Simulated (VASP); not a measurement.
# BaWO4 (I4_1/a) in VASP: single point with BLYP+D3(BJ)

Aim: the single point of BaWO4 with BLYP+D3(BJ).

Program: VASP 6.6.1. These are calculated values, not measurements. Logs are shortened: lines on timing, memory, paths and dates and some standing lists are left out, and cuts for length are marked.

## (1) The cell of the first run

It takes space group I4_1/a (No. 88, tetragonal). Conventional cell: a = 5.659 Å, b = 5.659 Å, c = 12.725 Å, α = 90.00°, β = 90.00°, γ = 90.00°. Ba (site symmetry -4) has 8 O at 2.75 to 2.79 Å within 3.6 Å. W (site symmetry -4) has 4 O at 1.80 Å within 2.4 Å. Within 2.4 Å of O (site symmetry 1) lie 1 W at 1.80 Å.

## (2) Single point, BLYP+D3(BJ)

Input file INCAR:

```
  AGGAC = 1.0
  AGGAX = 1.0
  ALDAC = 0.0
  ALDAX = 1.0
  ALGO = Normal
  EDIFF = 1E-6
  ENCUT = 520
  GGA = B5
  ISIF = 2
  ISMEAR = 0
  IVDW = 12
  LASPH = T
  LCHARG = F
  LREAL = F
  LWAVE = F
  NBANDS = 60
  NELM = 100
  PREC = Accurate
  SIGMA = 0.02
  VDW_A1 = 0.4298
  VDW_A2 = 4.2359
  VDW_S6 = 1.0
  VDW_S8 = 2.6996
```

Input file KPOINTS:

```
k-points
0
Gamma
  6 6 6
```

Input file POSCAR:

```
BaWO4
1.0
   -2.8296138795      2.8296138795      6.3626057735
    2.8296138795     -2.8296138795      6.3626057735
    2.8296138795      2.8296138795     -6.3626057735
Ba W O
2 2 8
Direct
    0.2500000000      0.7500000000      0.5000000000
    0.5000000000      0.5000000000      0.0000000000
    0.7500000000      0.2500000000      0.5000000000
    0.0000000000      0.0000000000      0.0000000000
    0.1528798478      0.0476322136      0.3585000096
    0.6891322039      0.7943798382      0.6414999904
    0.0608677961      0.4556201618      0.8585000096
    0.5443798382      0.4028798478      0.6052476343
    0.2056201618      0.8471201522      0.8947523657
    0.9523677864      0.3108677961      0.1052476343
    0.7976322136      0.9391322039      0.3947523657
    0.5971201522      0.2023677864      0.1414999904
```

Potentials or basis: VASP PAW PBE potentials, release 64 (Ba_sv, W_sv, O).

On the command line:

```bash
> cat potpaw_PBE.64/Ba_sv/POTCAR potpaw_PBE.64/W_sv/POTCAR potpaw_PBE.64/O/POTCAR > POTCAR
> mpirun -np 1 vasp_std > vasp.out
```

OUTCAR:

```text
EDIFF = 1E-6
   ENCUT = 520
   GGA = B5
   ISIF = 2
   ISMEAR = 0
   IVDW = 12
   LASPH = T
   LREAL = F
   NELM = 100
   PREC = Accurate
 IVDW          = 12

 ion  position               nearest neighbor table
   1  0.250  0.750  0.500-   6 2.75   9 2.75  10 2.75   5 2.75  11 2.79  12 2.79   8 2.79   7 2.79
                             3 4.00   3 4.00   3 4.00   3 4.00   2 4.26   2 4.26   2 4.26   2 4.26
   2  0.500  0.500  0.000-   7 2.75   8 2.75  11 2.75  12 2.75  10 2.79   5 2.79   6 2.79   9 2.79
                             4 4.00   4 4.00   4 4.00   4 4.00   1 4.26   1 4.26   1 4.26   1 4.26
   3  0.750  0.250  0.500-  12 1.80  11 1.80   7 1.80   8 1.80   1 4.00   1 4.00   1 4.00   1 4.00

   4  0.000  0.000  0.000-   5 1.80  10 1.80   6 1.80   9 1.80   2 4.00   2 4.00   2 4.00   2 4.00

   5  0.153  0.048  0.359-   4 1.80   1 2.75   2 2.79
   6  0.689  0.794  0.641-   4 1.80   1 2.75   2 2.79
   7  0.061  0.456  0.859-   3 1.80   2 2.75   1 2.79
   8  0.544  0.403  0.605-   3 1.80   2 2.75   1 2.79
   9  0.206  0.847  0.895-   4 1.80   1 2.75   2 2.79
  10  0.952  0.311  0.105-   4 1.80   1 2.75   2 2.79
  11  0.798  0.939  0.395-   3 1.80   2 2.75   1 2.79
  12  0.597  0.202  0.141-   3 1.80   2 2.75   1 2.79

  LATTYP: Found a body centered tetragonal cell.
 ALAT       =     5.6592277590
 C/A-ratio  =     2.2485773835

  Lattice vectors:

 A1 = (  -2.8296138795,   2.8296138795,   6.3626057735)
 A2 = (   2.8296138795,  -2.8296138795,   6.3626057735)
 A3 = (   2.8296138795,   2.8296138795,  -6.3626057735)

Analysis of symmetry for initial positions (statically):
=====================================================================
 Subroutine PRICEL returns:
 Original cell was already a primitive cell.

 Routine SETGRP: Setting up the symmetry group for a
 body centered tetragonal supercell.

 Subroutine GETGRP returns: Found  8 space group operations
 (whereof  4 operations were pure point group operations)
 out of a pool of 16 trial point group operations.

The static configuration has the point symmetry S_4 .
 The point group associated with its full space group is C_4h.

Analysis of symmetry for dynamics (positions and initial velocities):
=====================================================================
 Subroutine PRICEL returns:
 Original cell was already a primitive cell.

 Routine SETGRP: Setting up the symmetry group for a
 body centered tetragonal supercell.

 Subroutine GETGRP returns: Found  8 space group operations
 (whereof  4 operations were pure point group operations)
 out of a pool of 16 trial point group operations.

The dynamic configuration has the point symmetry S_4 .
 The point group associated with its full space group is C_4h.

 Subroutine INISYM returns: Found  8 space group operations
 (whereof  4 operations are pure point group operations),
 and found     1 'primitive' translations

----------------------------------------------------------------------------------------

                                     Primitive cell

  volume of cell :     203.7743

  direct lattice vectors                    reciprocal lattice vectors
    -2.829613880  2.829613880  6.362605774     0.000000000  0.176702554  0.078584155
     2.829613880 -2.829613880  6.362605774     0.176702554  0.000000000  0.078584155
     2.829613880  2.829613880 -6.362605774     0.176702554  0.176702554  0.000000000

  length of vectors
     7.516394192  7.516394192  7.516394192     0.193388888  0.193388888  0.249895149

  position of ions in fractional coordinates (direct lattice)
     0.250000000  0.750000000  0.500000000
     0.500000000  0.500000000  0.000000000
     0.750000000  0.250000000  0.500000000
     0.000000000  0.000000000  0.000000000
     0.152879848  0.047632214  0.358500010
     0.689132204  0.794379838  0.641499990
     0.060867796  0.455620162  0.858500010
     0.544379838  0.402879848  0.605247634
     0.205620162  0.847120152  0.894752366
     0.952367786  0.310867796  0.105247634
     0.797632214  0.939132204  0.394752366
     0.597120152  0.202367786  0.141499990

  ion indices of the primitive-cell ions
   primitive index   ion index
                 1           1
                 2           2
                 3           3
                 4           4
                 5           5
                 6           6
                 7           7
                 8           8
                 9           9
                10          10
                11          11
                12          12

----------------------------------------------------------------------------------------

 KPOINTS: k-points

Automatic generation of k-mesh.
 Grid dimensions read from file:
 generate k-points for:    6    6    6

 Generating k-lattice:

  Cartesian coordinates                     Fractional coordinates (reciprocal lattice)
     0.000000000  0.029450426  0.013097359     0.166666667  0.000000000  0.000000000
     0.029450426  0.000000000  0.013097359     0.000000000  0.166666667  0.000000000
     0.029450426  0.029450426  0.000000000     0.000000000  0.000000000  0.166666667

  Length of vectors
     0.032231481  0.032231481  0.041649191

  Shift w.r.t. Gamma in fractional coordinates (k-lattice)
     0.000000000  0.000000000  0.000000000

 Subroutine IBZKPT returns following result:
 ===========================================

 Found     36 irreducible k-points:

 Following reciprocal coordinates:
            Coordinates               Weight
  0.000000  0.000000  0.000000      1.000000
  0.166667  0.000000  0.000000      8.000000
  0.333333  0.000000 -0.000000      8.000000
  0.500000 -0.000000  0.000000      4.000000
  0.166667  0.166667  0.000000      8.000000
  0.333333  0.166667 -0.000000      8.000000
[... 16 lines left out ...]
  0.333333 -0.333333  0.166667      4.000000
 -0.166667  0.333333  0.166667      8.000000
 [... further k-points ...]
   k-points           NKPTS =     36   k-points in BZ     NKDIM =     36   number of bands    NBANDS=     60
   number of dos      NEDOS =    301   number of ions     NIONS =     12
   total plane-waves  NPLWV = 175616
   dimension x,y,z NGX =    56 NGY =   56 NGZ =   56
   dimension x,y,z NGXF=   112 NGYF=  112 NGZF=  112
   ions per type =               2   2   8
   NGX,Y,Z   is equivalent  to a cutoff of  12.39, 12.39, 12.39 a.u.
   NGXF,Y,Z  is equivalent  to a cutoff of  24.77, 24.77, 24.77 a.u.
 SYSTEM =  unknown system
   PREC   = accura    normal or accurate (medium, high low for compatibility)
   ISTART =      0    job   : 0-new  1-cont  2-samecut
   ICHARG =      2    charge: 1-file 2-atom 10-const
   ISPIN  =      1    spin polarized calculation?
   LNONCOLLINEAR =      F non collinear calculations
   LSORBIT =      F    spin-orbit coupling
   LASPH  =      T    aspherical Exc in radial PAW
   ENCUT  =  520.0 eV  38.22 Ry    6.18 a.u.  13.98 13.98 13.98*2*pi/ulx,y,z
   NELM   =    100;   NELMIN=  2; NELMDL= -5     # of ELM steps
   EDIFF  = 0.1E-05   stopping-criterion for ELM
   LREAL  =      F    real-space projection
   EDIFFG = 0.1E-04   stopping-criterion for IOM
   NSW    =      0    number of steps for IOM
   IBRION =     -1    ionic relax: 0-MD 1-quasi-New 2-CG
   NFREE  =      0    steps in history (QN), initial steepest desc. (CG)
   ISIF   =      2    stress and relaxation
   ISYM   =      2    0-nonsym 1-usesym 2-fastsym
   POTIM  = 0.5000    time-step for ionic-motion
   TEBEG  =    0.0;   TEEND  =   0.0 temperature during run
   PSTRESS=    0.0 pullay stress
   NELECT =      96.0000    total number of electrons
   NUPDOWN=      -1.0000    fix difference up-down
   EMIN   =  10.00;   EMAX   =-10.00  energy-range for DOS
   EFERMI =   0.00;   METHOD = LEGACY
   ISMEAR =     0;   SIGMA  =   0.02  broadening in eV -4-tet -1-fermi 0-gaus
   EFERMI_NEDOS =   21; number of points for ismear=-14 and -15
   IALGO  =     38    algorithm
   IMIX   =      4    mixing-type and parameters
     AMIX     =   0.40;   BMIX     =  1.00
     AMIX_MAG =   1.60;   BMIX_MAG =  1.00
  volume/ion in A,a.u.               =      16.98       114.59
  Fermi-wavevector in a.u.,A,eV,Ry     =   1.273842  2.407212 22.077801  1.622673
  Thomas-Fermi vector in A             =   2.406643
   LORBIT       =      0    0 simple, 1 ext, 2 COOP (PROOUT), +10 PAW based schemes
   GGA     = B5    functional components
   LHFCALC =     F    Hartree Fock is set to
   AEXX    =    0.0000 exact exchange contribution
   IVDW    =    12    specifies the selected vdW correction
   LEPSILON=     F    determine dielectric tensor
   LRPA    =     F    only Hartree local field effects (RPA)
 non-spin polarized calculation
 Gauss-broadening in eV      SIGMA  =   0.02
  energy-cutoff  :      520.00
  volume of cell :      203.77
 maximum number of plane-waves:      5512
   NGX = 27   NGY = 27   NGZ = 27

 number of electron      95.9999998 magnetization

 Free energy of the ion-electron system (eV)
  ---------------------------------------------------
  ext. energy  EPLUGINS =         0.00000000
  ---------------------------------------------------
  free energy    TOTEN  =       -96.80542912 eV

  energy without entropy =      -96.80542912  energy(sigma->0) =      -96.80542912

 E-fermi :   1.0281     XC(G=0):  -9.1680

 val. band max:        0.9367351312   @ k =   0.0000   0.0000   0.0000
 cond. band min:       5.5851995402   @ k =   0.5000   0.5000   0.5000
 fundamental gap:      4.6484644090
 Fermi energy:         1.0281363244

 k-point     1 :       0.0000    0.0000    0.0000
  band No.  band energies     occupation
      1     -71.9528      2.00000
      2     -71.9527      2.00000
      3     -36.5731      2.00000
      4     -36.5731      2.00000
      5     -36.5715      2.00000
      6     -36.5715      2.00000
[... 1501 lines left out ...]
     59       8.1992      0.00000
     60       8.3536      0.00000

 [... further k-points ...]

------------------------ aborting loop because EDIFF is reached ----------------------------------------

 Edisp (eV)   -4.71495

 E8    (eV) :    -3.5171

  FORCE on cell =-STRESS in cart. coord.  units (eV):
  Direction    XX          YY          ZZ          XY          YZ          ZX
  --------------------------------------------------------------------------------------
  -------------------------------------------------------------------------------------
  Total       3.17209     3.17209     3.05987     0.00000    -0.00000     0.00000
  in kB      24.94062    24.94062    24.05830     0.00000    -0.00000     0.00000
  external pressure =       24.65 kB  Pullay stress =        0.00 kB

 VOLUME and BASIS-vectors are now :
 -----------------------------------------------------------------------------
  energy-cutoff  :      520.00
  volume of cell :      203.77
      direct lattice vectors                 reciprocal lattice vectors
    -2.829613880  2.829613880  6.362605774     0.000000000  0.176702554  0.078584155
     2.829613880 -2.829613880  6.362605774     0.176702554  0.000000000  0.078584155
     2.829613880  2.829613880 -6.362605774     0.176702554  0.176702554  0.000000000

 POSITION                                       TOTAL-FORCE (eV/Angst)
 -----------------------------------------------------------------------------------
      2.82961      0.00000      3.18130         0.000000      0.000000      0.000000
      0.00000      0.00000      6.36261         0.000000      0.000000      0.000000
      0.00000      2.82961      3.18130         0.000000     -0.000000      0.000000
      0.00000      0.00000      0.00000         0.000000     -0.000000      0.000000
      0.71661      1.31223     -1.00522         0.184986      0.322259     -0.258342
      2.11301      1.51739      5.35739        -0.184986     -0.322259     -0.258342
      3.54622      1.31223     -2.17609         0.184986      0.322259      0.258342
      1.31223      2.11301      2.17609         0.322259     -0.184986     -0.258342
      4.34700      0.71661      1.00522        -0.322259      0.184986      0.258342
     -1.51739      2.11301      7.36782         0.322259     -0.184986      0.258342
      1.51739      0.71661      8.53869        -0.322259      0.184986     -0.258342
     -0.71661      1.51739      4.18652        -0.184986     -0.322259      0.258342
 -----------------------------------------------------------------------------------
    total drift:                               -0.000000     -0.000000      0.000000

  FREE ENERGIE OF THE ION-ELECTRON SYSTEM (eV)
  ---------------------------------------------------
  free  energy   TOTEN  =      -101.5203813238 eV

  energy  without entropy=     -101.5203813238  energy(sigma->0) =     -101.52038132
```

It took 10 min on 1 thread of Intel Xeon Platinum 8375C at 2.90GHz (Ice Lake), shared host; peak memory 0.66 GiB.

Results:

- Free energy: -101.5204 eV
- Pressure: 2.5 GPa
- Largest force: 0.453 eV/Å
- Band gap on the k mesh: 4.65 eV (least direct gap 4.66 eV)
- Dispersion energy per atom: -0.393 eV

Forces in eV/Å, atoms in the order of the input:
```
Ba   0.000  0.000  0.000
Ba   0.000  0.000  0.000
W    0.000  0.000  0.000
W    0.000  0.000  0.000
O    0.185  0.322 -0.258
O   -0.185 -0.322 -0.258
O    0.185  0.322  0.258
O    0.322 -0.185 -0.258
O   -0.322  0.185  0.258
O    0.322 -0.185  0.258
O   -0.322  0.185 -0.258
O   -0.185 -0.322  0.258
```

Stress tensor (GPa, compression positive):
```
2.49 0.00 0.00
0.00 2.49 0.00
0.00 0.00 2.41
```

Levels at points of the mesh, in eV from the valence-band top:
```tsv
k point	band 45	band 46	band 47	band 48	band 49	band 50	band 51	band 52
(0.00, 0.00, 0.00)	-0.47	-0.25	0.00	0.00	4.66	4.89	5.07	5.20
(0.50, 0.00, 0.00)	-0.41	-0.37	-0.19	-0.12	4.91	4.96	5.05	5.16
(0.50, 0.50, 0.00)	-0.33	-0.33	-0.25	-0.25	4.76	4.76	5.20	5.20
(0.50, 0.50, 0.50)	-0.26	-0.26	-0.10	-0.10	4.65	4.65	4.92	4.92
```

Caveat: the PAW data sets were made with another functional, which shifts forces and pressure a little; spin-orbit coupling is left out, which moves the levels of the heavy elements.
